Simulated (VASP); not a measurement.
# VS2: X-ray absorption with a core hole

Aim: an X-ray absorption edge of VS2 by the supercell core-hole method. The cell has space group P-3m1, a computed entry that need not be the common form of this compound. The start is a computed cell from the Materials Project.

Method: LDA, spin-polarised from an antiferromagnetic start; plane waves and PAW (S, V_sv, S), in the first sound run; inputs show where later runs differ, in VASP 6.6.1.

This is a report of a sequence of runs, with most program output left out.

## Step 1: Starting point

It takes space group P-3m1 (No. 164, trigonal). The conventional cell has a = 3.270 Å, b = 3.270 Å, c = 5.933 Å, α = 90.00°, β = 90.00°, γ = 120.00°. S has 3 V at 2.36 Å nearest. Nearest to V lie 6 S at 2.36 Å. Farther neighbours and most contacts between anions are not listed.

## Step 2: Supercell without a hole

The cell without a hole gives, with ICORELEVEL = 1, the Kohn-Sham core levels of the initial state. It is a supercell, which puts a hole 6.5 Å from its nearest image.

Contents of INCAR:

```
SYSTEM = VS2
PREC = Accurate
ENCUT = 400
EDIFF = 1E-05
NELM = 100
ISMEAR = 0
SIGMA = 0.05
LREAL = .FALSE.
ALGO = Normal
GGA = CA
NBANDS = 68
ISPIN = 2
MAGMOM = 0 2 2 -2 -2 0 0 0 0 0 0 0
LASPH = .TRUE.
LMAXMIX = 4
LWAVE = .FALSE.
LCHARG = .FALSE.
KPAR = 4
NCORE = 2
ICORELEVEL = 1
```

Contents of POSCAR:

```
VS2
1.0
    3.2696652274      5.6632262978      0.0000000000
    6.5393304550      0.0000000000      0.0000000000
   -3.2696652275      0.0000000000     -5.9330717700
S V S
1 4 7
Direct
    0.3333333334      0.7136449983      0.7606233300
    0.0000000000      0.0000000000      0.0000000000
    0.5000000000      0.0000000000      0.0000000000
    0.5000000000      0.5000000000      0.0000000000
    0.0000000000      0.5000000000      0.0000000000
    0.8333333334      0.7136449983      0.7606233300
    0.8333333334      0.2136449983      0.7606233300
    0.3333333334      0.2136449983      0.7606233300
    0.1666666667      0.7863550017      0.2393766700
    0.6666666666      0.7863550017      0.2393766700
    0.6666666666      0.2863550017      0.2393766700
    0.1666666667      0.2863550017      0.2393766700
```

Contents of KPOINTS:

```
Automatic mesh
0
Gamma
4 4 3
0 0 0
```

PAW data sets: S, V_sv and S (PBE family, release 64).

Started as:

```sh
> mpirun -np 8 vasp_std
```

Wall time 68 s (8 MPI ranks of AMD EPYC 9R45, shared host); peak memory 2.5 GiB.

The magnetic state follows from one typed start and may not be the lowest. The k-mesh is coarse for a metal. These are scalar-relativistic Kohn-Sham levels of the ground state, with no core hole, so they are not binding energies. The PAW data sets were made with PBE, though LDA sets exist; this is a small mismatch.

Numbers from this step:

```yaml
free_energy_toten: -88.1976 eV
energy_at_zero_smearing: -88.1875 eV
fermi_energy: 5.444 eV
pressure: -8.842 GPa
moment_of_the_cell_from_the_last_line_of_the_log: 0.0152 μB
```

The two shallowest core shells, for the first atom of each element alone. Core levels, by row:

| atom | shell | level below the Fermi level (eV) |
| --- | --- | --- |
| S1 | 2s | 205.5 |
| S1 | 2p | 150.2 |
| V2 | 2s | 597.9 |
| V2 | 2p | 498.4 |

## Step 3: K edge, Wyckoff site S d, full hole, excited electron kept

This step: supercell core-hole method, LDA, full hole, excited electron kept, spin-polarised from an antiferromagnetic start; plane waves and PAW (S, V_sv, S) (VASP 6.6.1).

One core electron of the first atom, a species of its own in POSCAR, is moved to the lowest empty state, so the cell stays neutral. NBANDS covers the range above the edge.

Contents of INCAR:

```
SYSTEM = VS2
PREC = Accurate
ENCUT = 400
EDIFF = 1E-06
NELM = 100
ISMEAR = 0
SIGMA = 0.05
LREAL = .FALSE.
ALGO = Normal
GGA = CA
NBANDS = 176
ISPIN = 2
MAGMOM = 0 2 2 -2 -2 0 0 0 0 0 0 0
LASPH = .TRUE.
LMAXMIX = 4
LWAVE = .FALSE.
LCHARG = .FALSE.
KPAR = 4
ICORELEVEL = 2
CLNT = 1
CLN = 1
CLL = 0
CLZ = 1
CH_LSPEC = .TRUE.
CH_NEDOS = 1500
CH_SIGMA = 1
```

POSCAR is that of step 2.

KPOINTS is that of step 2.

Started as:

```sh
> mpirun -np 8 vasp_std
```

It took 5.4 min on 8 MPI ranks; peak memory 4.2 GiB.

Numbers from this step:

| Quantity | Value |
| --- | --- |
| free energy (TOTEN) | -77.2557 eV |
| energy at zero smearing | -77.2520 eV |
| Fermi energy | 5.435 eV |
| pressure | -7.768 GPa |
| moment of the cell, from the last line of the log | -1.632 μB |

Smoothed further by a Gaussian, to a width of roughly 2 to 2.4 eV in all; heights scale with one over the cell volume; the energy axis is the program's own, and the fall at its high end is where NBANDS ends. The imaginary dielectric function times 10^5 by photon energy; read off at these points:

| photon energy (eV) | xx | yy | zz |
| --- | --- | --- | --- |
| 2407.0 | 1.6e-5 | 1.6e-5 | 9.3e-6 |
| 2408.0 | 6.7e-4 | 6.6e-4 | 3.7e-4 |
| 2409.0 | 0.0123 | 0.0121 | 0.00654 |
| 2410.0 | 0.0952 | 0.0942 | 0.0510 |
| 2411.0 | 0.321 | 0.318 | 0.183 |
| 2412.0 | 0.525 | 0.522 | 0.343 |
| 2413.0 | 0.588 | 0.589 | 0.467 |
| 2413.8 | 0.558 | 0.561 | 0.511 |
| 2414.0 | 0.528 | 0.530 | 0.500 |
| 2415.0 | 0.273 | 0.273 | 0.311 |
| 2416.0 | 0.0826 | 0.0828 | 0.134 |
| 2417.0 | 0.0909 | 0.0911 | 0.190 |
| 2418.0 | 0.229 | 0.225 | 0.400 |
| 2419.0 | 0.428 | 0.425 | 0.592 |
| 2420.0 | 0.584 | 0.587 | 0.651 |
| 2421.0 | 0.635 | 0.638 | 0.615 |
| 2421.2 | 0.636 | 0.639 | 0.604 |
| 2422.0 | 0.624 | 0.627 | 0.558 |
| 2423.0 | 0.584 | 0.586 | 0.485 |
| 2424.0 | 0.518 | 0.513 | 0.383 |
| 2425.0 | 0.435 | 0.431 | 0.310 |
| 2426.0 | 0.367 | 0.365 | 0.306 |
| 2427.0 | 0.324 | 0.321 | 0.343 |
| 2428.0 | 0.307 | 0.313 | 0.376 |
| 2429.0 | 0.338 | 0.337 | 0.399 |
| 2430.0 | 0.366 | 0.368 | 0.392 |
| 2431.0 | 0.382 | 0.390 | 0.393 |
| 2432.0 | 0.408 | 0.404 | 0.426 |
| 2433.0 | 0.440 | 0.435 | 0.423 |
| 2434.0 | 0.461 | 0.463 | 0.393 |
| 2435.0 | 0.439 | 0.437 | 0.371 |
| 2436.0 | 0.383 | 0.382 | 0.343 |
| 2437.0 | 0.324 | 0.328 | 0.321 |
| 2438.0 | 0.309 | 0.308 | 0.313 |
| 2439.0 | 0.328 | 0.324 | 0.304 |
| 2440.0 | 0.339 | 0.338 | 0.281 |
| 2441.0 | 0.302 | 0.309 | 0.252 |
| 2442.0 | 0.199 | 0.208 | 0.200 |
| 2443.0 | 0.0879 | 0.0929 | 0.108 |
| 2444.0 | 0.0229 | 0.0244 | 0.0322 |
| 2445.0 | 0.00302 | 0.00323 | 0.00461 |
| 2446.0 | 1.8e-4 | 2.0e-4 | 2.9e-4 |
| 2447.0 | 4.5e-6 | 5.3e-6 | 8.3e-6 |

The smoothed xx curve reaches a tenth of its top at about 2410 eV.

## Step 4: K edge, Wyckoff site S d, no hole

This step: supercell core-hole method, LDA, no hole, spin-polarised from an antiferromagnetic start; plane waves and PAW (S, V_sv, S) (VASP 6.6.1).

With CLZ = 0 the final states feel no hole, which shows what the hole does. NBANDS covers the range above the edge.

Changes to INCAR since step 3:

```diff
@@ -22,3 +22,3 @@
 CLL = 0
-CLZ = 1
+CLZ = 0
 CH_LSPEC = .TRUE.
```

POSCAR is that of step 3.

KPOINTS is that of step 3.

Started as:

```sh
> mpirun -np 8 vasp_std
```

It took 4 min on 8 MPI ranks; peak memory 4.2 GiB.

Numbers from this step:

| Property | Result |
| --- | --- |
| free energy (TOTEN) | -88.1976 eV |
| energy at zero smearing | -88.1875 eV |
| Fermi energy | 5.445 eV |
| pressure | -8.824 GPa |
| moment of the cell, from the last line of the log | 0 μB |

Smoothed further by a Gaussian, to a width of roughly 2 to 2.4 eV in all; heights scale with one over the cell volume; the energy axis is the program's own, and the fall at its high end is where NBANDS ends. The imaginary dielectric function times 10^5 by photon energy; read off at these points:

| photon energy (eV) | xx | yy | zz |
| --- | --- | --- | --- |
| 2407.0 | 1.2e-5 | 1.1e-5 | 1.2e-5 |
| 2408.0 | 4.6e-4 | 4.6e-4 | 4.4e-4 |
| 2409.0 | 0.00968 | 0.00965 | 0.00814 |
| 2410.0 | 0.0859 | 0.0858 | 0.0629 |
| 2411.0 | 0.334 | 0.333 | 0.219 |
| 2412.0 | 0.626 | 0.626 | 0.386 |
| 2413.0 | 0.757 | 0.757 | 0.473 |
| 2413.7 | 0.801 | 0.801 | 0.541 |
| 2414.0 | 0.790 | 0.790 | 0.561 |
| 2414.2 | 0.768 | 0.767 | 0.565 |
| 2415.0 | 0.528 | 0.528 | 0.457 |
| 2416.0 | 0.172 | 0.172 | 0.199 |
| 2417.0 | 0.0615 | 0.0618 | 0.129 |
| 2418.0 | 0.125 | 0.124 | 0.250 |
| 2419.0 | 0.256 | 0.256 | 0.419 |
| 2420.0 | 0.397 | 0.398 | 0.552 |
| 2421.0 | 0.517 | 0.517 | 0.609 |
| 2421.5 | 0.566 | 0.565 | 0.614 |
| 2422.0 | 0.604 | 0.603 | 0.608 |
| 2423.0 | 0.630 | 0.632 | 0.558 |
| 2424.0 | 0.578 | 0.575 | 0.457 |
| 2425.0 | 0.481 | 0.480 | 0.366 |
| 2426.0 | 0.407 | 0.411 | 0.323 |
| 2427.0 | 0.347 | 0.346 | 0.325 |
| 2428.0 | 0.301 | 0.301 | 0.353 |
| 2429.0 | 0.312 | 0.311 | 0.394 |
| 2430.0 | 0.354 | 0.352 | 0.402 |
| 2431.0 | 0.390 | 0.396 | 0.384 |
| 2432.0 | 0.425 | 0.426 | 0.404 |
| 2433.0 | 0.446 | 0.440 | 0.415 |
| 2434.0 | 0.460 | 0.461 | 0.404 |
| 2434.4 | 0.462 | 0.465 | 0.402 |
| 2435.0 | 0.456 | 0.458 | 0.400 |
| 2436.0 | 0.412 | 0.411 | 0.379 |
| 2437.0 | 0.335 | 0.339 | 0.344 |
| 2438.0 | 0.293 | 0.294 | 0.322 |
| 2439.0 | 0.313 | 0.305 | 0.311 |
| 2440.0 | 0.347 | 0.343 | 0.290 |
| 2441.0 | 0.340 | 0.343 | 0.250 |
| 2442.0 | 0.238 | 0.242 | 0.182 |
| 2443.0 | 0.106 | 0.107 | 0.0921 |
| 2444.0 | 0.0270 | 0.0278 | 0.0264 |
| 2445.0 | 0.00338 | 0.00370 | 0.00364 |
| 2446.0 | 1.9e-4 | 2.3e-4 | 2.2e-4 |
| 2447.0 | 4.8e-6 | 6.5e-6 | 6.5e-6 |

The smoothed xx curve reaches a tenth of its top at about 2410 eV.

## Step 5: Summary

This step: supercell core-hole method, LDA; plane waves and PAW (VASP 6.6.1).

This step runs nothing: it gathers the runs above.

Core-hole runs:

| site | hole | cost (core minutes) |
| --- | --- | --- |
| S d | full hole, excited electron kept | 43.35 |
| S d | no hole | 31.61 |

## Step 6: Summary of results

| Quantity | Value |
| --- | --- |
| K edge of S d, full hole, excited electron kept | xx reaches a tenth of its top at 2409.8 eV on the program's axis; share within the next 5 eV of the next 20 eV: 27 % |
| K edge of S d, no hole | xx reaches a tenth of its top at 2410.0 eV on the program's axis; share within the next 5 eV of the next 20 eV: 34 % |

**Reading.** The S K edge, for light polarised along x, reaches a tenth of its top at 2409.8 eV on the program's axis. That mark passes over any weaker pre-edge, and only dipole transitions enter. With the full hole, excited electron kept the cell's moment goes from 0.0 to -1.6 μB, so that run has left the magnetic state of the cell without a hole, and differences of the spectra hold that change too. The electron from the core stays in the cell and fills some of the lowest empty states. Whether the program still counts those as final states wasn't checked, so features at and just under the onset are in doubt. Share of the first 20 eV of absorption that lies within 5 eV of the onset: 34 % with no hole and 27 % with full hole, excited electron kept. One site of the element was run (Wyckoff letter d). With 12 atoms and a 4×4×3 mesh the peak shapes still carry the imprint of the mesh, and the holes are close enough to feel one another. The fall at the high end is where NBANDS ends. The other core electrons stay frozen, so neither the program's energy axis nor the change of TOTEN is an excitation energy; spectra are aligned at the onset when set beside measurement. The given cell is kept, although it stands at -8.8 GPa at LDA and ENCUT = 400 eV, which holds the mismatch of the given cell with this functional and any basis-set error. The atoms weren't relaxed and carry forces of up to 0.19 eV/Å at LDA in the cell without a hole, so the numbers belong to the given coordinates, and a relaxation would change them. All of it rests on one antiferromagnetic start, which may not be the order of the real compound. Not tabulated here, as repeats of values shown or as unfit to read for their mesh, reference level or band range: core levels (K edge).

[Lines on the potential files, build, host, timing and source positions are cut from VASP's logs without a mark.]

[Logs are printed without paths, hosts, clocks, repeated set-up lines and the standing remarks that a program may print on its own settings, such as how far it seeks lower states.]

[Hosts, paths, dates, database ids (printed as entryN), source tags and the programs' standing remarks are cut or masked in the printed files.]
